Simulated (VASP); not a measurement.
**YIn: single point with r2SCAN**

Crystal: YIn.

```
Y In
1.0
     3.81000    0.00000    0.00000
     0.00000    3.81000    0.00000
     0.00000    0.00000    3.81000
Y In
1 1
Cartesian
  1.9050 1.9050 1.9050
  0.0000 0.0000 0.0000
```

```json
{
  "Program": "VASP 6.6.1",
  "Task": "single point",
  "Functional": "r2SCAN",
  "Potentials or basis": "VASP PAW PBE potentials, release 64 (Y_sv, In_d)",
  "Cutoff": "520 eV",
  "k mesh": "12 × 12 × 12",
  "Occupations": "gaussian, width 0.15 eV",
  "Spin": "no spin polarisation"
}
```

```json
{"Pressure": "-2.4 GPa", "Band gap on the k mesh": "none (metal or under the smearing width)"}
```

Levels at points of the mesh, in eV from the Fermi level:
| k point | band 10 | band 11 | band 12 | band 13 | band 14 | band 15 |
| --- | --- | --- | --- | --- | --- | --- |
| (0.00, 0.00, 0.00) | -8.39 | -0.30 | -0.30 | 2.88 | 2.88 | 2.88 |
| (0.50, 0.00, 0.00) | -6.08 | -4.30 | 0.20 | 0.69 | 0.69 | 3.61 |
| (0.50, 0.50, 0.00) | -5.43 | -1.78 | -1.78 | -0.38 | 2.23 | 2.23 |
| (0.50, 0.50, 0.50) | -2.69 | -2.61 | -2.61 | -2.61 | 3.57 | 3.57 |

Wall time 6.8 min on 1 thread of Intel(R) Xeon(R) Platinum 8259CL CPU @ 2.50GHz (Skylake/Cascade Lake), with other jobs on the host, peak memory 0.25 GiB.

Caveat: the PAW data sets were made with another functional, which shifts forces and pressure a little.
